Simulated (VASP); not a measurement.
# Zr2As3S (P4mm) in VASP: single point with r2SCAN

Aim: the single point of Zr2As3S with r2SCAN.

Program: VASP 6.6.1. These are calculated values, not measurements. Logs are shortened: lines on timing, memory, paths and dates and some standing lists are left out, and cuts for length are marked.

## (1) The cell of the first run

It takes space group P4mm (No. 99, tetragonal). Conventional cell: a = 3.765 Å, b = 3.765 Å, c = 7.986 Å, α = 90.00°, β = 90.00°, γ = 90.00°. Zr (site symmetry 4mm) has 4 S at 2.79 Å and 5 As at 2.79 to 2.86 Å and 4 Zr at 3.77 Å within 3.8 Å. Zr (site symmetry 4mm) has 8 As at 2.80 to 2.89 Å and 1 S at 2.83 Å and 4 Zr at 3.77 Å within 3.8 Å. Within 3.6 Å of As (site symmetry 2mm) lie 6 As at 2.66 to 3.58 Å and 4 Zr at 2.86 to 2.89 Å and 2 S at 3.52 Å. Within 3.8 Å of As (site symmetry 4mm) lie 5 Zr at 2.79 to 2.80 Å and 4 S at 3.31 Å and 8 As at 3.58 to 3.77 Å. Within 3.8 Å of S (site symmetry 4mm) lie 5 Zr at 2.79 to 2.83 Å and 8 As at 3.31 to 3.52 Å and 4 S at 3.77 Å.

## (2) Single point, r2SCAN

The input, POSCAR:

```
Zr2As3S
1.0
    3.7653037477      0.0000000000      0.0000000000
    0.0000000000      3.7653037477      0.0000000000
    0.0000000000      0.0000000000      7.9859152120
Zr As S
2 3 1
Direct
    0.5000000000      0.5000000000      0.7282590794
    0.0000000000      0.0000000000      0.2717256441
    0.5000000000      0.0000000000      0.9976148900
    0.0000000000      0.5000000000      0.9976148900
    0.5000000000      0.5000000000      0.3792218463
    0.0000000000      0.0000000000      0.6255626501
```

The input, INCAR.step1:

```
SYSTEM = Zr2As3S
PREC = Accurate
ENCUT = 520
ISMEAR = 0
SIGMA = 0.1
LREAL = .False.
LASPH = .True.
NELM = 100
NBANDS = 32
GGA = PE
ALGO = Normal
EDIFF = 1E-4
LWAVE = .True.
LCHARG = .False.
```

The input, INCAR.step2:

```
SYSTEM = Zr2As3S
PREC = Accurate
ENCUT = 520
EDIFF = 1E-6
ISMEAR = 0
SIGMA = 0.1
LREAL = .False.
LASPH = .True.
NELM = 100
ALGO = Normal
ISIF = 2
LWAVE = .False.
LCHARG = .False.
METAGGA = R2SCAN
LMIXTAU = .True.
NBANDS = 32
ISTART = 1
```

The input, KPOINTS:

```
regular mesh
0
Gamma
  10 10 6
  0 0 0
```

Potentials or basis: VASP PAW PBE potentials, release 64 (Zr_sv, As, S).

The run is started by

```
> cat potpaw_PBE.64/Zr_sv/POTCAR potpaw_PBE.64/As/POTCAR potpaw_PBE.64/S/POTCAR > POTCAR
> cp INCAR.step1 INCAR
> mpirun -np 1 vasp_std > vasp.out
> cp INCAR.step2 INCAR
> mpirun -np 1 vasp_std > vasp.out
```

OUTCAR:

```text
SYSTEM = Zr2As3S
   PREC = Accurate
   ENCUT = 520
   EDIFF = 1E-6
   ISMEAR = 0
   LREAL = .False.
   LASPH = .True.
   NELM = 100
   ISIF = 2
   METAGGA = R2SCAN
   ISTART = 1

 ion  position               nearest neighbor table
   1  0.500  0.500  0.728-   6 2.79   6 2.79   6 2.79   6 2.79   5 2.79   3 2.86   4 2.86   4 2.86
                             3 2.86
   2  0.000  0.000  0.272-   5 2.80   5 2.80   5 2.80   5 2.80   6 2.83   3 2.89   3 2.89   4 2.89
                             4 2.89
   3  0.500  0.000  0.998-   4 2.66   4 2.66   4 2.66   4 2.66   1 2.86   1 2.86   2 2.89   2 2.89

   4  0.000  0.500  0.998-   3 2.66   3 2.66   3 2.66   3 2.66   1 2.86   1 2.86   2 2.89   2 2.89

   5  0.500  0.500  0.379-   1 2.79   2 2.80   2 2.80   2 2.80   2 2.80
   6  0.000  0.000  0.626-   1 2.79   1 2.79   1 2.79   1 2.79   2 2.83

  LATTYP: Found a simple tetragonal cell.
 ALAT       =     3.7653037477
 C/A-ratio  =     2.1209219089

  Lattice vectors:

 A1 = (   3.7653037477,   0.0000000000,   0.0000000000)
 A2 = (   0.0000000000,   3.7653037477,   0.0000000000)
 A3 = (   0.0000000000,   0.0000000000,   7.9859152120)

Analysis of symmetry for initial positions (statically):
=====================================================================
 Subroutine PRICEL returns:
 Original cell was already a primitive cell.

 Routine SETGRP: Setting up the symmetry group for a
 simple tetragonal supercell.

 Subroutine GETGRP returns: Found  8 space group operations
 (whereof  8 operations were pure point group operations)
 out of a pool of 16 trial point group operations.

The static configuration has the point symmetry C_4v.

Analysis of symmetry for dynamics (positions and initial velocities):
=====================================================================
 Subroutine PRICEL returns:
 Original cell was already a primitive cell.

 Routine SETGRP: Setting up the symmetry group for a
 simple tetragonal supercell.

 Subroutine GETGRP returns: Found  8 space group operations
 (whereof  8 operations were pure point group operations)
 out of a pool of 16 trial point group operations.

The dynamic configuration has the point symmetry C_4v.

 Subroutine INISYM returns: Found  8 space group operations
 (whereof  8 operations are pure point group operations),
 and found     1 'primitive' translations

----------------------------------------------------------------------------------------

                                     Primitive cell

  volume of cell :     113.2204

  direct lattice vectors                    reciprocal lattice vectors
     3.765303748  0.000000000  0.000000000     0.265582823  0.000000000  0.000000000
     0.000000000  3.765303748  0.000000000     0.000000000  0.265582823  0.000000000
     0.000000000  0.000000000  7.985915212     0.000000000  0.000000000  0.125220463

  length of vectors
     3.765303748  3.765303748  7.985915212     0.265582823  0.265582823  0.125220463

  position of ions in fractional coordinates (direct lattice)
     0.500000000  0.500000000  0.728259079
     0.000000000  0.000000000  0.271725644
     0.500000000  0.000000000  0.997614890
     0.000000000  0.500000000  0.997614890
     0.500000000  0.500000000  0.379221846
     0.000000000  0.000000000  0.625562650

  ion indices of the primitive-cell ions
   primitive index   ion index
                 1           1
                 2           2
                 3           3
                 4           4
                 5           5
                 6           6

----------------------------------------------------------------------------------------

 KPOINTS: regular mesh

Automatic generation of k-mesh.
 Grid dimensions read from file:
 generate k-points for:   10   10    6

 Generating k-lattice:

  Cartesian coordinates                     Fractional coordinates (reciprocal lattice)
     0.026558282  0.000000000  0.000000000     0.100000000  0.000000000  0.000000000
     0.000000000  0.026558282  0.000000000     0.000000000  0.100000000  0.000000000
     0.000000000  0.000000000  0.020870077     0.000000000  0.000000000  0.166666667

  Length of vectors
     0.026558282  0.026558282  0.020870077

  Shift w.r.t. Gamma in fractional coordinates (k-lattice)
     0.000000000  0.000000000  0.000000000

 Subroutine IBZKPT returns following result:
 ===========================================

 Found     84 irreducible k-points:

 Following reciprocal coordinates:
            Coordinates               Weight
  0.000000  0.000000  0.000000      1.000000
  0.100000  0.000000  0.000000      4.000000
  0.200000  0.000000  0.000000      4.000000
  0.300000  0.000000  0.000000      4.000000
  0.400000  0.000000  0.000000      4.000000
  0.500000  0.000000  0.000000      2.000000
[... 16 lines left out ...]
  0.100000  0.000000  0.166667      8.000000
  0.200000  0.000000  0.166667      8.000000
 [... further k-points ...]
   k-points           NKPTS =     84   k-points in BZ     NKDIM =     84   number of bands    NBANDS=     32
   number of dos      NEDOS =    301   number of ions     NIONS =      6
   total plane-waves  NPLWV =  47040
   dimension x,y,z NGX =    28 NGY =   28 NGZ =   60
   dimension x,y,z NGXF=    56 NGYF=   56 NGZF=  120
   ions per type =               2   3   1
   NGX,Y,Z   is equivalent  to a cutoff of  12.36, 12.36, 12.49 a.u.
   NGXF,Y,Z  is equivalent  to a cutoff of  24.73, 24.73, 24.98 a.u.
 SYSTEM =  Zr2As3S
   PREC   = accura    normal or accurate (medium, high low for compatibility)
   ISTART =      1    job   : 0-new  1-cont  2-samecut
   ICHARG =      0    charge: 1-file 2-atom 10-const
   ISPIN  =      1    spin polarized calculation?
   LNONCOLLINEAR =      F non collinear calculations
   LSORBIT =      F    spin-orbit coupling
   LASPH  =      T    aspherical Exc in radial PAW
   ENCUT  =  520.0 eV  38.22 Ry    6.18 a.u.   7.00  7.00 14.85*2*pi/ulx,y,z
   NELM   =    100;   NELMIN=  2; NELMDL=  0     # of ELM steps
   EDIFF  = 0.1E-05   stopping-criterion for ELM
   LREAL  =      F    real-space projection
   EDIFFG = 0.1E-04   stopping-criterion for IOM
   NSW    =      0    number of steps for IOM
   IBRION =     -1    ionic relax: 0-MD 1-quasi-New 2-CG
   NFREE  =      0    steps in history (QN), initial steepest desc. (CG)
   ISIF   =      2    stress and relaxation
   ISYM   =      2    0-nonsym 1-usesym 2-fastsym
   POTIM  = 0.5000    time-step for ionic-motion
   TEBEG  =    0.0;   TEEND  =   0.0 temperature during run
   PSTRESS=    0.0 pullay stress
   NELECT =      45.0000    total number of electrons
   NUPDOWN=      -1.0000    fix difference up-down
   EMIN   =  10.00;   EMAX   =-10.00  energy-range for DOS
   EFERMI =   0.00;   METHOD = LEGACY
   ISMEAR =     0;   SIGMA  =   0.10  broadening in eV -4-tet -1-fermi 0-gaus
   EFERMI_NEDOS =   21; number of points for ismear=-14 and -15
   IALGO  =     38    algorithm
   IMIX   =      4    mixing-type and parameters
     AMIX     =   0.40;   BMIX     =  1.00
     AMIX_MAG =   1.60;   BMIX_MAG =  1.00
  volume/ion in A,a.u.               =      18.87       127.34
  Fermi-wavevector in a.u.,A,eV,Ry     =   1.203661  2.274589 19.712109  1.448799
  Thomas-Fermi vector in A             =   2.339408
   LORBIT       =      0    0 simple, 1 ext, 2 COOP (PROOUT), +10 PAW based schemes
   METAGGA = R2SCAN    functional components
   LHFCALC =     F    Hartree Fock is set to
   AEXX    =    0.0000 exact exchange contribution
   IVDW    =     0    specifies the selected vdW correction
   LEPSILON=     F    determine dielectric tensor
   LRPA    =     F    only Hartree local field effects (RPA)
 non-spin polarized calculation
 Gauss-broadening in eV      SIGMA  =   0.10
  energy-cutoff  :      520.00
  volume of cell :      113.22
 maximum number of plane-waves:      3068
   NGX = 15   NGY = 15   NGZ = 29

 number of electron      45.0000001 magnetization

 Free energy of the ion-electron system (eV)
  ---------------------------------------------------
  ext. energy  EPLUGINS =         0.00000000
  ---------------------------------------------------
  free energy    TOTEN  =      -104.40811688 eV

  energy without entropy =     -104.40087321  energy(sigma->0) =     -104.40449504

 E-fermi :   8.4998     XC(G=0): -11.6480

 val. band max:        8.4942734435   @ k =   0.3000   0.2000   0.3333
 cond. band min:       8.5161000475   @ k =   0.1000   0.0000   0.5000
 fundamental gap:      0.0218266040
 Fermi energy:         8.4997960960

 k-point     1 :       0.0000    0.0000    0.0000
  band No.  band energies     occupation
      1     -43.4117      2.00000
      2     -42.8907      2.00000
      3     -20.7144      2.00000
      4     -20.7144      2.00000
      5     -20.6946      2.00000
      6     -20.3243      2.00000
[... 24 lines left out ...]
     31      12.1706      0.00000
     32      12.1706      0.00000

 k-point     2 :       0.1000    0.0000    0.0000
  band No.  band energies     occupation
      1     -43.4111      2.00000
      2     -42.8900      2.00000
      3     -20.7274      2.00000
      4     -20.7131      2.00000
      5     -20.6925      2.00000
      6     -20.3226      2.00000
[... 24 lines left out ...]
     31      12.0800      0.00000
     32      12.2955      0.00000
[... 733 lines left out ...]
     31      12.0370      0.00000
     32      12.1426      0.00000

 k-point    24 :       0.2000    0.0000    0.1667
  band No.  band energies     occupation
      1     -43.4094      2.00000
      2     -42.8883      2.00000
      3     -20.7614      2.00000
      4     -20.7095      2.00000
      5     -20.6868      2.00000
      6     -20.3185      2.00000
[... 24 lines left out ...]
     31      12.1287      0.00000
     32      12.2987      0.00000

 [... further k-points ...]

------------------------ aborting loop because EDIFF is reached ----------------------------------------

  FORCE on cell =-STRESS in cart. coord.  units (eV):
  Direction    XX          YY          ZZ          XY          YZ          ZX
  --------------------------------------------------------------------------------------
  -------------------------------------------------------------------------------------
  Total        0.0518674      0.0518674      0.0309948      0.0000000      0.0000000      0.0000000
  in kB        0.7339739      0.7339739      0.4386063      0.0000000      0.0000000      0.0000000
  external PRESSURE =       0.6355180 kB  Pullay stress =       0.0000000 kB

 VOLUME and BASIS-vectors are now :
 -----------------------------------------------------------------------------
  energy-cutoff  :      520.00
  volume of cell :      113.22
      direct lattice vectors                 reciprocal lattice vectors
     3.765303748  0.000000000  0.000000000     0.265582823  0.000000000  0.000000000
     0.000000000  3.765303748  0.000000000     0.000000000  0.265582823  0.000000000
     0.000000000  0.000000000  7.985915212     0.000000000  0.000000000  0.125220463

 POSITION                                       TOTAL-FORCE (eV/Angst)
 -----------------------------------------------------------------------------------
      1.88265      1.88265      5.81582         0.000000      0.000000     -0.007391
      0.00000      0.00000      2.16998        -0.000000     -0.000000      0.000006
      1.88265      0.00000      7.96687         0.000000     -0.000000      0.001175
      0.00000      1.88265      7.96687         0.000000     -0.000000      0.001175
      1.88265      1.88265      3.02843         0.000000     -0.000000      0.000538
      0.00000      0.00000      4.99569         0.000000     -0.000000      0.004497
 -----------------------------------------------------------------------------------
    total drift:                               -0.000000      0.000000      0.002461

  FREE ENERGIE OF THE ION-ELECTRON SYSTEM (eV)
  ---------------------------------------------------
  free  energy   TOTEN  =      -104.4081168823 eV

  energy  without entropy=     -104.4008732050  energy(sigma->0) =     -104.40449504
```

Run time: 6.2 min. Hardware: 1 thread of Intel Xeon 6975P-C (Granite Rapids), shared host; peak memory 0.4 GiB.

Results:

| Item | Value |
| --- | --- |
| Free energy | -104.4081 eV |
| Pressure | 0.1 GPa |
| Largest force | 0.007 eV/Å |
| Band gap on the k mesh | zero (an odd number of electrons rules out a gap without spin polarisation) |

Forces on the atoms (eV/Å):
```
Zr   0.000  0.000 -0.007
Zr   0.000  0.000  0.000
As   0.000  0.000  0.001
As   0.000  0.000  0.001
As   0.000  0.000  0.001
S    0.000  0.000  0.004
```

Levels at points of the mesh, in eV from the Fermi level:
```csv
k point,band 18,band 19,band 20,band 21,band 22,band 23,band 24,band 25,band 26,band 27
"(0.00, 0.00, 0.00)",-3.65,-2.68,-0.85,-0.58,-0.55,-0.55,0.47,0.83,0.86,0.86
"(0.50, 0.00, 0.00)",-2.77,-2.57,-2.21,-2.09,-1.89,-0.75,-0.67,1.49,1.66,2.12
"(0.50, 0.50, 0.00)",-3.74,-3.74,-3.00,-2.50,-2.50,2.25,2.45,2.45,2.63,2.82
"(0.00, 0.00, 0.50)",-3.69,-2.84,-2.04,-0.61,-0.61,-0.41,0.85,1.29,1.29,1.30
"(0.50, 0.00, 0.50)",-3.00,-2.49,-2.14,-2.02,-1.63,-0.19,0.03,1.45,1.48,2.04
"(0.50, 0.50, 0.50)",-3.70,-3.70,-2.58,-2.58,-2.25,1.53,1.84,2.25,2.36,2.36
```

Caveat: the PAW data sets were made with another functional, which shifts forces and pressure a little.
